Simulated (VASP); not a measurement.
# Bi2Se3 (Paraguanajuatite): the band gap up a ladder of functionals

Aim: the band gap of Bi2Se3 (Paraguanajuatite) at many levels of theory on one cell, with the cost of each. The levels: LDA, PBEsol, PBE, r2SCAN, TB-mBJ, TPSS, AM05, HSE06, r2SCAN0 and HSEsol. LASPH is on for some levels and off for others; the table marks which. The start is a cell from a database of measured crystal structures.

Program: VASP 6.6.1. Level of theory: LDA; plane waves and PAW (Bi_d, Se), in the first sound run; inputs show where later runs differ. Results are calculated unless marked as measured.

Report form: the programs' logs are mostly left out.

**1. Starting point**

Symmetry: R-3m, No. 166, trigonal system. The conventional cell has a = 4.143 Å, b = 4.143 Å, c = 28.636 Å, α = 90.00°, β = 90.00°, γ = 120.00°. Nearest to Bi lie 6 Se at 2.85 to 3.07 Å. Nearest to Se lie 6 Bi at 3.07 Å. Nearest to Se lie 3 Bi at 2.85 Å. Farther neighbours and most contacts between anions are not listed.

**2. Bands with LDA**

Levels along the symmetry lines show where the bands peak and cross; KPOINTS_OPT computes them in the converged potential. LDA, the lowest rung, knows the local density alone.

Contents of INCAR:

```
SYSTEM = Bi2Se3
PREC = Accurate
ENCUT = 400
EDIFF = 1E-06
NELM = 100
ISMEAR = 0
SIGMA = 0.02
LREAL = .FALSE.
ALGO = Normal
GGA = CA
NBANDS = 39
LORBIT = 11
LWAVE = .FALSE.
LCHARG = .FALSE.
KPAR = 8
```

Contents of POSCAR:

```
Bi2Se3
1.0
    2.0715000000      1.1959810826      9.5453333333
   -2.0715000000      1.1959810826      9.5453333333
    0.0000000000     -2.3919621653      9.5453333333
Bi Se
2 3
Direct
    0.4008000000      0.4008000000      0.4008000000
    0.5992000000      0.5992000000      0.5992000000
    0.0000000000      0.0000000000      0.0000000000
    0.2117000000      0.2117000000      0.2117000000
    0.7883000000      0.7883000000      0.7883000000
```

Contents of KPOINTS:

```
Automatic mesh
0
Gamma
4 4 4
0 0 0
```

Contents of KPOINTS_OPT:

```
Line mode
16
Line-mode
Reciprocal
  0.00000000   0.00000000   0.00000000 GAMMA
  0.50000000   0.00000000   0.00000000 L

  0.50000000   0.00000000   0.00000000 L
  0.50000000   0.17713253  -0.17713253 B1

  0.82286747   0.50000000   0.17713253 B
  0.50000000   0.50000000   0.50000000 Z

  0.50000000   0.50000000   0.50000000 Z
  0.00000000   0.00000000   0.00000000 GAMMA

  0.00000000   0.00000000   0.00000000 GAMMA
  0.33856627   0.00000000  -0.33856627 X

  0.66143373   0.33856627   0.00000000 Q
  0.50000000   0.50000000   0.00000000 F

  0.50000000   0.50000000   0.00000000 F
  0.66143373   0.66143373   0.17713253 P1

  0.66143373   0.66143373   0.17713253 P1
  0.50000000   0.50000000   0.50000000 Z

  0.50000000   0.00000000   0.00000000 L
  0.82286747   0.33856627   0.33856627 P
```

The projector-augmented-wave data sets are Bi_d and Se (PBE family, release 64).

The run is started by

```console
mpirun -np 8 vasp_std
```

Wall time 2.1 min (8 MPI ranks of Intel Xeon 6975P-C (Granite Rapids), shared host); peak memory 3.4 GiB.

Spin-orbit coupling is off here; with elements this heavy it splits and shifts levels by tenths of an eV or more. The PAW data sets were made with PBE, though LDA sets exist; this is a small mismatch.

Numbers from this step:

| Item | Value |
| --- | --- |
| SCF cycles | 13 |
| electrons | 48 |
| bands | 39 |
| irreducible k-points | 13 |
| symmetry operations | 12 |
| free energy (TOTEN) | -23.52 eV |
| Fermi energy | 4.729 eV |
| pressure | -1.707 GPa |
| metallic | no |
| least gap on mesh and path | 0.1042 eV |
| least direct gap on mesh and path | 0.1042 eV |
| valence top at k | 0, 0, 0 |
| conduction bottom at k | 0, 0, 0 |
| least direct gap at k | 0, 0, 0 |

The electronic bands at the labelled points (eV, zero at the valence-band top; v1 is the highest filled band, c1 the lowest empty one):

```csv
point,v4,v3,v2,v1,c1,c2,c3,c4
Γ,-1.87,-1.18,-1.18,0.00,0.10,1.33,1.33,2.05
0.47 of the way,-1.75,-1.23,-1.13,-0.53,1.16,1.80,2.14,2.60
L,-3.03,-2.16,-1.21,-0.55,0.74,1.86,2.87,3.10
0.47 of the way,-2.47,-2.12,-1.75,-1.26,2.10,2.45,3.12,3.26
B1,-2.67,-1.89,-1.06,-0.70,1.58,2.16,2.80,3.72
jump to B,-2.67,-1.89,-1.06,-0.70,1.58,2.16,2.80,3.72
0.53 of the way,-1.81,-1.69,-1.12,-0.96,1.72,2.23,2.25,2.66
Z,-1.59,-1.35,-1.35,-0.48,0.56,1.64,1.64,1.98
0.53 of the way,-1.74,-1.24,-1.24,-0.29,0.38,1.45,1.45,2.02
Γ,-1.87,-1.18,-1.18,0.00,0.10,1.33,1.33,2.05
0.47 of the way,-2.51,-1.03,-0.59,-0.59,1.16,1.52,2.01,3.01
X,-3.02,-1.74,-1.23,-0.68,1.58,2.44,2.54,3.97
jump to Q,-3.02,-1.74,-1.23,-0.68,1.58,2.44,2.54,3.97
0.47 of the way,-3.18,-1.23,-0.75,-0.52,1.24,1.48,2.11,3.85
F,-1.92,-1.90,-1.62,-1.00,1.25,1.88,2.55,2.91
0.53 of the way,-2.20,-1.62,-1.58,-1.06,1.26,1.89,2.46,2.90
P1,-2.43,-1.49,-1.40,-1.15,1.23,1.96,2.30,2.89
0.47 of the way,-2.22,-1.46,-1.19,-0.48,1.00,1.90,2.41,2.81
Z,-1.59,-1.35,-1.35,-0.48,0.56,1.64,1.64,1.98
jump to L,-3.03,-2.16,-1.21,-0.55,0.74,1.86,2.87,3.10
0.47 of the way,-2.87,-1.85,-1.29,-0.79,0.94,1.98,2.56,2.95
P,-2.43,-1.49,-1.40,-1.15,1.23,1.96,2.30,2.89
```

Of the projections kept (Bi, Se), the largest for each band there; the rest of the weight can lie on other orbitals:

```csv
point,v4,v3,v2,v1,c1,c2,c3,c4
Γ,Se 0.72,Se 0.94,Se 0.94,Se 0.82,Bi 0.72,Bi 0.78,Bi 0.78,Bi 0.58
L,Se 0.69,Se 0.87,Se 0.94,Se 0.80,Bi 0.64,Bi 0.66,Se 0.60,Se 0.58
B1,Se 0.61,Se 0.87,Se 0.88,Se 0.80,Bi 0.53,Bi 0.60,Se 0.54,Bi 0.50
B,Se 0.61,Se 0.87,Se 0.88,Se 0.80,Bi 0.53,Bi 0.60,Se 0.54,Bi 0.50
Z,Se 0.66,Se 0.95,Se 0.95,Se 0.62,Se 0.60,Bi 0.71,Bi 0.71,Bi 0.63
Γ,Se 0.72,Se 0.94,Se 0.94,Se 0.82,Bi 0.72,Bi 0.78,Bi 0.78,Bi 0.58
```

Force by atom:

```csv
atom,x (eV/Å),y (eV/Å),z (eV/Å),size
Bi1,0.000,0.000,-0.174,0.174
Bi2,0.000,0.000,0.174,0.174
Se3,0.000,0.000,0.000,0.000
Se4,0.000,0.000,-0.027,0.027
Se5,0.000,0.000,0.027,0.027
```

The gap is 0.10 eV, direct at Γ.

**3. Bands with PBEsol**

This step: PBEsol; plane waves and PAW (Bi_d, Se) (VASP 6.6.1).

PBEsol restores the gradient expansion of exchange and is tuned for the cells of solids.

Edit INCAR of step 2 so:

```diff
@@ -9,3 +9,3 @@
 ALGO = Normal
-GGA = CA
+GGA = PS
 NBANDS = 39
```

POSCAR is that of step 2.

KPOINTS is that of step 2.

KPOINTS_OPT is that of step 2.

The run is started by

```console
mpirun -np 8 vasp_std
```

The job ended after 2.1 min (8 MPI ranks; peak memory 4.3 GiB).

The PAW data sets were made with PBE, which is usual practice but a small mismatch for other functionals.

This step gave:

| Quantity | Value |
| --- | --- |
| free energy (TOTEN) | -22.06 eV |
| Fermi energy | 4.891 eV |
| pressure | -0.4450 GPa |
| least gap on mesh and path | 0.1494 eV |
| least direct gap on mesh and path | 0.1495 eV |

The electronic bands at the labelled points (eV, zero at the valence-band top; v1 is the highest filled band, c1 the lowest empty one):

```csv
point,v4,v3,v2,v1,c1,c2,c3,c4
Γ,-1.86,-1.19,-1.19,0.00,0.15,1.37,1.37,2.08
0.47 of the way,-1.74,-1.24,-1.13,-0.52,1.20,1.84,2.18,2.64
L,-3.02,-2.16,-1.22,-0.56,0.78,1.90,2.91,3.13
0.47 of the way,-2.46,-2.11,-1.74,-1.26,2.13,2.48,3.16,3.30
B1,-2.66,-1.89,-1.06,-0.69,1.61,2.20,2.84,3.77
jump to B,-2.66,-1.89,-1.06,-0.69,1.61,2.20,2.84,3.77
0.53 of the way,-1.80,-1.68,-1.12,-0.96,1.76,2.28,2.28,2.70
Z,-1.58,-1.36,-1.36,-0.46,0.58,1.68,1.68,2.02
0.53 of the way,-1.74,-1.25,-1.25,-0.27,0.41,1.49,1.49,2.06
Γ,-1.86,-1.19,-1.19,0.00,0.15,1.37,1.37,2.08
0.47 of the way,-2.50,-1.04,-0.60,-0.58,1.22,1.56,2.05,3.06
X,-3.01,-1.74,-1.23,-0.68,1.62,2.48,2.58,4.02
jump to Q,-3.01,-1.74,-1.23,-0.68,1.62,2.48,2.58,4.02
0.47 of the way,-3.16,-1.24,-0.75,-0.52,1.28,1.52,2.15,3.89
F,-1.91,-1.90,-1.62,-1.00,1.29,1.91,2.58,2.96
0.53 of the way,-2.19,-1.61,-1.58,-1.06,1.29,1.93,2.50,2.94
P1,-2.42,-1.50,-1.40,-1.15,1.26,2.00,2.34,2.93
0.47 of the way,-2.21,-1.46,-1.20,-0.47,1.04,1.94,2.44,2.85
Z,-1.58,-1.36,-1.36,-0.46,0.58,1.68,1.68,2.02
jump to L,-3.02,-2.16,-1.22,-0.56,0.78,1.90,2.91,3.13
0.47 of the way,-2.86,-1.84,-1.29,-0.78,0.97,2.01,2.60,2.98
P,-2.42,-1.50,-1.40,-1.15,1.26,2.00,2.34,2.93
```

Of the projections kept (Bi, Se), the largest for each band there; the rest of the weight can lie on other orbitals:

```csv
point,v4,v3,v2,v1,c1,c2,c3,c4
Γ,Se 0.72,Se 0.94,Se 0.94,Se 0.82,Bi 0.72,Bi 0.78,Bi 0.78,Bi 0.59
L,Se 0.69,Se 0.87,Se 0.94,Se 0.80,Bi 0.64,Bi 0.65,Se 0.60,Se 0.57
B1,Se 0.61,Se 0.87,Se 0.88,Se 0.80,Bi 0.52,Bi 0.60,Se 0.54,Bi 0.50
B,Se 0.61,Se 0.87,Se 0.88,Se 0.80,Bi 0.52,Bi 0.60,Se 0.54,Bi 0.50
Z,Se 0.66,Se 0.95,Se 0.95,Se 0.63,Se 0.58,Bi 0.71,Bi 0.71,Bi 0.64
Γ,Se 0.72,Se 0.94,Se 0.94,Se 0.82,Bi 0.72,Bi 0.78,Bi 0.78,Bi 0.59
```

Force by atom:

```csv
atom,x (eV/Å),y (eV/Å),z (eV/Å),size
Bi1,0.000,0.000,-0.196,0.196
Bi2,0.000,0.000,0.196,0.196
Se3,0.000,0.000,0.000,0.000
Se4,0.000,0.000,-0.068,0.068
Se5,0.000,0.000,0.068,0.068
```

The gap is 0.15 eV, direct at Γ. Against LDA that is +0.05 eV; the cost is about the same.

**4. Bands with PBE**

This step: PBE; plane waves and PAW (Bi_d, Se) (VASP 6.6.1).

PBE, the usual starting point, adds the gradient of the density.

Edit INCAR of step 3 so:

```diff
@@ -9,3 +9,3 @@
 ALGO = Normal
-GGA = PS
+GGA = PE
 NBANDS = 39
```

POSCAR is that of step 3.

KPOINTS is that of step 3.

KPOINTS_OPT is that of step 3.

The run is started by

```console
mpirun -np 8 vasp_std
```

It took 2.1 min on 8 MPI ranks; peak memory 4.3 GiB.

At this level the cell is under a pressure of 2.4 GPa, so at these settings it is away from equilibrium.

The electronic bands at the labelled points (eV, zero at the valence-band top; v1 is the highest filled band, c1 the lowest empty one):

```csv
point,v4,v3,v2,v1,c1,c2,c3,c4
Γ,-1.87,-1.20,-1.20,0.00,0.23,1.40,1.40,2.13
0.47 of the way,-1.72,-1.25,-1.13,-0.53,1.25,1.88,2.20,2.67
L,-2.99,-2.15,-1.23,-0.56,0.84,1.93,2.96,3.15
0.47 of the way,-2.45,-2.10,-1.74,-1.25,2.16,2.51,3.17,3.34
B1,-2.65,-1.88,-1.07,-0.70,1.66,2.24,2.86,3.79
jump to B,-2.65,-1.88,-1.07,-0.70,1.66,2.24,2.86,3.79
0.53 of the way,-1.81,-1.68,-1.12,-0.95,1.79,2.31,2.32,2.72
Z,-1.55,-1.37,-1.37,-0.44,0.63,1.71,1.71,2.07
0.53 of the way,-1.74,-1.27,-1.27,-0.25,0.46,1.52,1.52,2.10
Γ,-1.87,-1.20,-1.20,0.00,0.23,1.40,1.40,2.13
0.47 of the way,-2.49,-1.05,-0.61,-0.58,1.27,1.60,2.08,3.08
X,-3.00,-1.74,-1.22,-0.68,1.67,2.52,2.60,4.04
jump to Q,-3.00,-1.74,-1.22,-0.68,1.67,2.52,2.60,4.04
0.47 of the way,-3.14,-1.25,-0.76,-0.52,1.33,1.57,2.19,3.93
F,-1.89,-1.88,-1.63,-1.00,1.34,1.96,2.60,3.00
0.53 of the way,-2.17,-1.60,-1.59,-1.05,1.35,1.97,2.51,2.99
P1,-2.40,-1.51,-1.40,-1.13,1.31,2.04,2.36,2.98
0.47 of the way,-2.19,-1.45,-1.22,-0.47,1.09,1.97,2.48,2.89
Z,-1.55,-1.37,-1.37,-0.44,0.63,1.71,1.71,2.07
jump to L,-2.99,-2.15,-1.23,-0.56,0.84,1.93,2.96,3.15
0.47 of the way,-2.83,-1.83,-1.31,-0.77,1.03,2.04,2.63,3.04
P,-2.40,-1.51,-1.40,-1.13,1.31,2.04,2.36,2.98
```

Of the projections kept (Bi, Se), the largest for each band there; the rest of the weight can lie on other orbitals:

```csv
point,v4,v3,v2,v1,c1,c2,c3,c4
Γ,Se 0.73,Se 0.94,Se 0.94,Se 0.82,Bi 0.72,Bi 0.79,Bi 0.79,Bi 0.59
L,Se 0.69,Se 0.87,Se 0.94,Se 0.80,Bi 0.64,Bi 0.66,Se 0.59,Se 0.57
B1,Se 0.61,Se 0.87,Se 0.88,Se 0.80,Bi 0.53,Bi 0.60,Se 0.54,Bi 0.50
B,Se 0.61,Se 0.87,Se 0.88,Se 0.80,Bi 0.53,Bi 0.60,Se 0.54,Bi 0.50
Z,Se 0.66,Se 0.95,Se 0.95,Se 0.65,Se 0.56,Bi 0.72,Bi 0.72,Bi 0.64
Γ,Se 0.73,Se 0.94,Se 0.94,Se 0.82,Bi 0.72,Bi 0.79,Bi 0.79,Bi 0.59
```

The gap is 0.23 eV, direct at Γ. Against LDA that is +0.12 eV; the cost is about the same.

**5. Bands with r2SCAN**

This step: r2SCAN; plane waves and PAW (Bi_d, Se) (VASP 6.6.1).

r2SCAN adds the kinetic-energy density, costs more than a GGA and is run with LASPH.

Edit INCAR of step 4 so:

```diff
@@ -9,3 +9,4 @@
 ALGO = Normal
-GGA = PE
+METAGGA = R2SCAN
+LASPH = .TRUE.
 NBANDS = 39
```

POSCAR is that of step 4.

KPOINTS is that of step 4.

KPOINTS_OPT is that of step 4.

The run is started by

```console
mpirun -np 8 vasp_std
```

It took 6.7 min on 8 MPI ranks; peak memory 4.8 GiB.

The electronic bands at the labelled points (eV, zero at the valence-band top; v1 is the highest filled band, c1 the lowest empty one):

```csv
point,v4,v3,v2,v1,c1,c2,c3,c4
Γ,-2.02,-1.34,-1.34,0.00,0.49,1.54,1.54,2.36
0.47 of the way,-1.74,-1.39,-1.22,-0.56,1.48,2.10,2.36,2.91
L,-3.10,-2.25,-1.37,-0.59,1.09,2.10,3.22,3.39
0.47 of the way,-2.58,-2.22,-1.82,-1.29,2.40,2.71,3.40,3.61
B1,-2.76,-1.99,-1.15,-0.75,1.90,2.46,3.09,4.06
jump to B,-2.76,-1.99,-1.15,-0.75,1.90,2.46,3.09,4.06
0.53 of the way,-1.94,-1.80,-1.18,-0.99,1.99,2.52,2.56,2.93
Z,-1.51,-1.51,-1.51,-0.41,0.83,1.85,1.85,2.30
0.53 of the way,-1.78,-1.40,-1.40,-0.20,0.67,1.65,1.65,2.33
Γ,-2.02,-1.34,-1.34,0.00,0.49,1.54,1.54,2.36
0.47 of the way,-2.62,-1.16,-0.67,-0.62,1.48,1.82,2.29,3.30
X,-3.11,-1.86,-1.29,-0.75,1.91,2.75,2.82,4.30
jump to Q,-3.11,-1.86,-1.29,-0.75,1.91,2.75,2.82,4.30
0.47 of the way,-3.28,-1.38,-0.85,-0.56,1.58,1.79,2.39,4.19
F,-1.96,-1.93,-1.77,-1.05,1.57,2.16,2.77,3.26
0.53 of the way,-2.24,-1.73,-1.67,-1.10,1.57,2.18,2.69,3.25
P1,-2.48,-1.65,-1.50,-1.13,1.53,2.25,2.53,3.24
0.47 of the way,-2.28,-1.55,-1.35,-0.47,1.32,2.12,2.70,3.12
Z,-1.51,-1.51,-1.51,-0.41,0.83,1.85,1.85,2.30
jump to L,-3.10,-2.25,-1.37,-0.59,1.09,2.10,3.22,3.39
0.47 of the way,-2.93,-1.93,-1.45,-0.79,1.26,2.21,2.87,3.29
P,-2.48,-1.65,-1.50,-1.13,1.53,2.25,2.53,3.24
```

Of the projections kept (Bi, Se), the largest for each band there; the rest of the weight can lie on other orbitals:

```csv
point,v4,v3,v2,v1,c1,c2,c3,c4
Γ,Se 0.80,Se 0.94,Se 0.94,Se 0.81,Bi 0.72,Bi 0.79,Bi 0.79,Bi 0.61
L,Se 0.69,Se 0.88,Se 0.94,Se 0.80,Bi 0.65,Bi 0.66,Se 0.58,Se 0.56
B1,Se 0.63,Se 0.87,Se 0.88,Se 0.80,Bi 0.54,Bi 0.61,Se 0.52,Bi 0.51
B,Se 0.63,Se 0.87,Se 0.88,Se 0.80,Bi 0.54,Bi 0.61,Se 0.52,Bi 0.51
Z,Se 0.95,Se 0.95,Se 0.67,Se 0.70,Bi 0.51,Bi 0.72,Bi 0.72,Bi 0.65
Γ,Se 0.80,Se 0.94,Se 0.94,Se 0.81,Bi 0.72,Bi 0.79,Bi 0.79,Bi 0.61
```

The gap is 0.49 eV, direct at Γ. Against LDA that is +0.39 eV; this run took 3.1 times the core time.

**6. Bands with TB-mBJ**

This step: TB-mBJ; plane waves and PAW (Bi_d, Se) (VASP 6.6.1).

TB-mBJ is a local potential fitted to gaps: it costs far less than a hybrid but gives no energy.

Edit INCAR of step 5 so:

```diff
@@ -4,3 +4,3 @@
 EDIFF = 1E-06
-NELM = 100
+NELM = 150
 ISMEAR = 0
@@ -9,3 +9,3 @@
 ALGO = Normal
-METAGGA = R2SCAN
+METAGGA = MBJ
 LASPH = .TRUE.
```

POSCAR is that of step 5.

KPOINTS is that of step 5.

KPOINTS_OPT is that of step 5.

The run is started by

```console
mpirun -np 8 vasp_std
```

It took 3.7 min on 8 MPI ranks; peak memory 4.8 GiB; 30 min of CPU time.

This functional is a potential without an energy, so its energies, forces and stress mean nothing and are not read.

The electronic bands at the labelled points (eV, zero at the valence-band top; v1 is the highest filled band, c1 the lowest empty one):

```csv
point,v4,v3,v2,v1,c1,c2,c3,c4
Γ,-2.00,-1.38,-1.38,0.00,0.85,1.61,1.61,2.52
0.47 of the way,-1.60,-1.43,-1.21,-0.57,1.64,2.19,2.37,3.01
L,-2.89,-2.12,-1.40,-0.56,1.29,2.13,3.35,3.35
0.47 of the way,-2.46,-2.12,-1.75,-1.19,2.43,2.72,3.36,3.60
B1,-2.61,-1.91,-1.13,-0.74,1.98,2.50,3.06,4.02
jump to B,-2.61,-1.91,-1.13,-0.74,1.98,2.50,3.06,4.02
0.53 of the way,-1.91,-1.75,-1.15,-0.95,2.08,2.54,2.65,2.93
Z,-1.53,-1.53,-1.36,-0.35,1.08,1.89,1.89,2.48
0.53 of the way,-1.64,-1.43,-1.43,-0.15,0.96,1.71,1.71,2.50
Γ,-2.00,-1.38,-1.38,0.00,0.85,1.61,1.61,2.52
0.47 of the way,-2.52,-1.17,-0.70,-0.60,1.61,1.91,2.36,3.31
X,-2.90,-1.80,-1.23,-0.75,1.99,2.76,2.82,4.23
jump to Q,-2.90,-1.80,-1.23,-0.75,1.99,2.76,2.82,4.23
0.47 of the way,-3.07,-1.39,-0.87,-0.56,1.70,1.89,2.45,4.18
F,-1.88,-1.77,-1.75,-1.00,1.70,2.26,2.74,3.31
0.53 of the way,-2.10,-1.72,-1.57,-1.02,1.70,2.27,2.66,3.31
P1,-2.32,-1.64,-1.45,-1.02,1.66,2.33,2.52,3.33
0.47 of the way,-2.14,-1.50,-1.38,-0.44,1.49,2.13,2.73,3.20
Z,-1.53,-1.53,-1.36,-0.35,1.08,1.89,1.89,2.48
jump to L,-2.89,-2.12,-1.40,-0.56,1.29,2.13,3.35,3.35
0.47 of the way,-2.74,-1.83,-1.46,-0.72,1.43,2.23,2.89,3.39
P,-2.32,-1.64,-1.45,-1.02,1.66,2.33,2.52,3.33
```

Of the projections kept (Bi, Se), the largest for each band there; the rest of the weight can lie on other orbitals:

```csv
point,v4,v3,v2,v1,c1,c2,c3,c4
Γ,Se 0.81,Se 0.94,Se 0.94,Se 0.82,Bi 0.72,Bi 0.79,Bi 0.79,Bi 0.63
L,Se 0.70,Se 0.90,Se 0.94,Se 0.80,Bi 0.65,Bi 0.66,Se 0.56,Se 0.55
B1,Se 0.65,Se 0.88,Se 0.88,Se 0.80,Bi 0.54,Bi 0.61,Se 0.51,Bi 0.52
B,Se 0.65,Se 0.88,Se 0.88,Se 0.80,Bi 0.54,Bi 0.61,Se 0.51,Bi 0.52
Z,Se 0.95,Se 0.95,Se 0.70,Se 0.76,Bi 0.58,Bi 0.73,Bi 0.73,Bi 0.67
Γ,Se 0.81,Se 0.94,Se 0.94,Se 0.82,Bi 0.72,Bi 0.79,Bi 0.79,Bi 0.63
```

The gap is 0.85 eV, direct at Γ. Against LDA that is +0.74 eV; this run took 1.7 times the core time.

[end of part 1 of 2]

[Lines on the potential files, build, host, timing and source positions are cut from VASP's logs without a mark.]

[Logs are printed without paths, hosts, clocks, repeated set-up lines and the standing remarks that a program may print on its own settings, such as how far it seeks lower states.]

[Hosts, paths, dates, database ids (printed as entryN), source tags and the programs' standing remarks are cut or masked in the printed files.]

[A measured line is paired with the nearest computed mode of its activity, which favours agreement.]

[In band tables of VASP the shares of atoms and orbitals are scaled to a sum of 1 inside the atoms' spheres.]
